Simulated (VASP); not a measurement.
# KCdF3 in VASP: further runs, part 2 of 2

VASP 6.6.1. Earlier steps stand in the parts before.

**6. Single point, PBEsol**

Input file INCAR:

```
  PREC = Accurate
  ENCUT = 520
  EDIFF = 1E-6
  ISMEAR = 0
  SIGMA = 0.01
  LREAL = F
  LASPH = T
  NELM = 60
  ALGO = Normal
  ISIF = 2
  LWAVE = F
  LCHARG = F
  GGA = PS
  NBANDS = 29
```

Input file KPOINTS:

```
Automatic mesh
0
Gamma
  4 4 4
```

Input file POSCAR:

```
KCdF3
1.0
    4.3820890000      0.0000000000      0.0000000000
    0.0000000000      4.3820890000      0.0000000000
    0.0000000000      0.0000000000      4.3820890000
K Cd F
1 1 3
Direct
    0.0114100832      0.0000000000      0.0000000000
    0.5000000000      0.5000000000      0.5000000000
    0.0000000000      0.5000000000      0.5000000000
    0.5000000000      0.0000000000      0.5000000000
    0.5000000000      0.5000000000      0.0000000000
```

Potentials or basis: VASP PAW PBE potentials, release 64 (K_sv, Cd, F).

On the command line:

```console
cat potpaw_PBE.64/K_sv/POTCAR potpaw_PBE.64/Cd/POTCAR potpaw_PBE.64/F/POTCAR > POTCAR
mpirun -np 1 vasp_std > vasp.out
```

OUTCAR:

```text
PREC = Accurate
   ENCUT = 520
   EDIFF = 1E-6
   ISMEAR = 0
   LREAL = F
   LASPH = T
   NELM = 60
   ISIF = 2
   GGA = PS

 ion  position               nearest neighbor table
   1  0.011  0.000  0.000-   2 3.77   2 3.77   2 3.77   2 3.77
   2  0.500  0.500  0.500-   3 2.19   4 2.19   5 2.19   5 2.19   4 2.19   3 2.19   1 3.77   1 3.77
                             1 3.77   1 3.77
   3  0.000  0.500  0.500-   2 2.19   2 2.19
   4  0.500  0.000  0.500-   2 2.19   2 2.19
   5  0.500  0.500  0.000-   2 2.19   2 2.19

  LATTYP: Found a simple cubic cell.
 ALAT       =     4.3820890000

  Lattice vectors:

 A1 = (   4.3820890000,   0.0000000000,   0.0000000000)
 A2 = (   0.0000000000,   4.3820890000,   0.0000000000)
 A3 = (   0.0000000000,   0.0000000000,   4.3820890000)

Analysis of symmetry for initial positions (statically):
=====================================================================
 Subroutine PRICEL returns:
 Original cell was already a primitive cell.

 Routine SETGRP: Setting up the symmetry group for a
 simple cubic supercell.
[... 166 lines left out ...]

 E-fermi :  -1.4744     XC(G=0):  -9.2253

 val. band max:       -1.5508492605   @ k =   0.5000   0.5000   0.5000
 cond. band min:       1.3844104481   @ k =   0.0000   0.0000   0.0000
 fundamental gap:      2.9352597086
 Fermi energy:        -1.4744423897

 k-point     1 :       0.0000    0.0000    0.0000
  band No.  band energies     occupation
      1     -29.0805      2.00000
      2     -22.4481      2.00000
      3     -22.1396      2.00000
      4     -22.1385      2.00000
      5     -12.6067      2.00000
      6     -12.6067      2.00000
[... 565 lines left out ...]
     28       9.7815      0.00000
     29       9.7886      0.00000

------------------------ aborting loop because EDIFF is reached ----------------------------------------

  FORCE on cell =-STRESS in cart. coord.  units (eV):
  Direction    XX          YY          ZZ          XY          YZ          ZX
  --------------------------------------------------------------------------------------
  -------------------------------------------------------------------------------------
  Total        0.3574800      0.3586356      0.3586356      0.0000000      0.0000000     -0.0000000
  in kB        6.8064204      6.8284229      6.8284229      0.0000000      0.0000000     -0.0000000
  external PRESSURE =       6.8210887 kB  Pullay stress =       0.0000000 kB

 VOLUME and BASIS-vectors are now :
 -----------------------------------------------------------------------------
  energy-cutoff  :      520.00
  volume of cell :       84.15
      direct lattice vectors                 reciprocal lattice vectors
     4.382089000  0.000000000  0.000000000     0.228201664  0.000000000  0.000000000
     0.000000000  4.382089000  0.000000000     0.000000000  0.228201664  0.000000000
     0.000000000  0.000000000  4.382089000     0.000000000  0.000000000  0.228201664

 POSITION                                       TOTAL-FORCE (eV/Angst)
 -----------------------------------------------------------------------------------
      0.05000      0.00000      0.00000        -0.013341      0.000000     -0.000000
      2.19104      2.19104      2.19104         0.039333     -0.000000      0.000000
      0.00000      2.19104      2.19104         0.011674     -0.000000      0.000000
      2.19104      0.00000      2.19104        -0.018833     -0.000000      0.000000
      2.19104      2.19104      0.00000        -0.018833     -0.000000      0.000000
 -----------------------------------------------------------------------------------
    total drift:                                0.000099      0.000000     -0.000000

  FREE ENERGIE OF THE ION-ELECTRON SYSTEM (eV)
  ---------------------------------------------------
  free  energy   TOTEN  =       -20.1572692152 eV

  energy  without entropy=      -20.1572692152  energy(sigma->0) =      -20.15726922
```

OSZICAR:

```text
N       E                     dE             d eps       ncg     rms          rms(c)
DAV:   1     0.351284991901E+03    0.35128E+03   -0.23289E+04  1044   0.143E+03
DAV:   2    -0.117091445050E+01   -0.35246E+03   -0.34201E+03  1181   0.387E+02
DAV:   3    -0.218062907362E+02   -0.20635E+02   -0.20536E+02  1292   0.954E+01
DAV:   4    -0.224194931886E+02   -0.61320E+00   -0.61207E+00  1672   0.118E+01
DAV:   5    -0.224219027966E+02   -0.24096E-02   -0.24095E-02  1227   0.780E-01    0.125E+01
DAV:   6    -0.201699716694E+02    0.22519E+01   -0.73973E+00  1338   0.311E+01    0.932E+00
DAV:   7    -0.201888959506E+02   -0.18924E-01   -0.99626E-01  1183   0.686E+00    0.583E+00
DAV:   8    -0.201751357252E+02    0.13760E-01   -0.28373E-01  1198   0.391E+00    0.103E+00
DAV:   9    -0.201562268704E+02    0.18909E-01   -0.79266E-02  1281   0.223E+00    0.139E-01
DAV:  10    -0.201570904005E+02   -0.86353E-03   -0.52427E-03  1191   0.603E-01    0.131E-01
DAV:  11    -0.201572354265E+02   -0.14503E-03   -0.18720E-04  1414   0.106E-01    0.780E-02
DAV:  12    -0.201572671517E+02   -0.31725E-04   -0.20704E-04  1129   0.112E-01    0.233E-02
DAV:  13    -0.201572690768E+02   -0.19251E-05   -0.77901E-06  1330   0.223E-02    0.304E-03
DAV:  14    -0.201572692152E+02   -0.13841E-06   -0.35547E-07   877   0.790E-03
   1 F= -.20157269E+02 E0= -.20157269E+02  d E =-.105748E-28
```

stdout:

```text
POSCAR found type information on POSCAR K CdF
 POSCAR found :  3 types and       5 ions
 scaLAPACK will be used
 -----------------------------------------------------------------------------
|                                                                             |
|                                                                             |
|     You enforced a specific xc type in the INCAR file but a different       |
|     I HOPE YOU KNOW WHAT YOU ARE DOING!                                     |
|                                                                             |
 -----------------------------------------------------------------------------

 LDA part: xc-table for (Slater+PW92), standard interpolation
 POSCAR, INCAR and KPOINTS ok, starting setup
 FFT: planning ... GRIDC
 FFT: planning ... GRID_SOFT
 FFT: planning ... GRID
 WAVECAR not read
 entering main loop
```

It took 50 s on 1 thread of AMD EPYC 7R43 (Zen 3), shared host; peak memory 0.19 GiB.

What came out:

```
Free energy            : -20.1573 eV
Pressure               : 0.7 GPa
Largest force          : 0.039 eV/Å
Band gap on the k mesh : 2.94 eV, indirect (least direct gap 4.71 eV)
```

Forces on the atoms (eV/Å):
```
K   -0.013  0.000  0.000
Cd   0.039  0.000  0.000
F    0.012  0.000  0.000
F   -0.019  0.000  0.000
F   -0.019  0.000  0.000
```

Caveat: the PAW data sets were made with another functional, which shifts forces and pressure a little. A k mesh can miss the band edges.
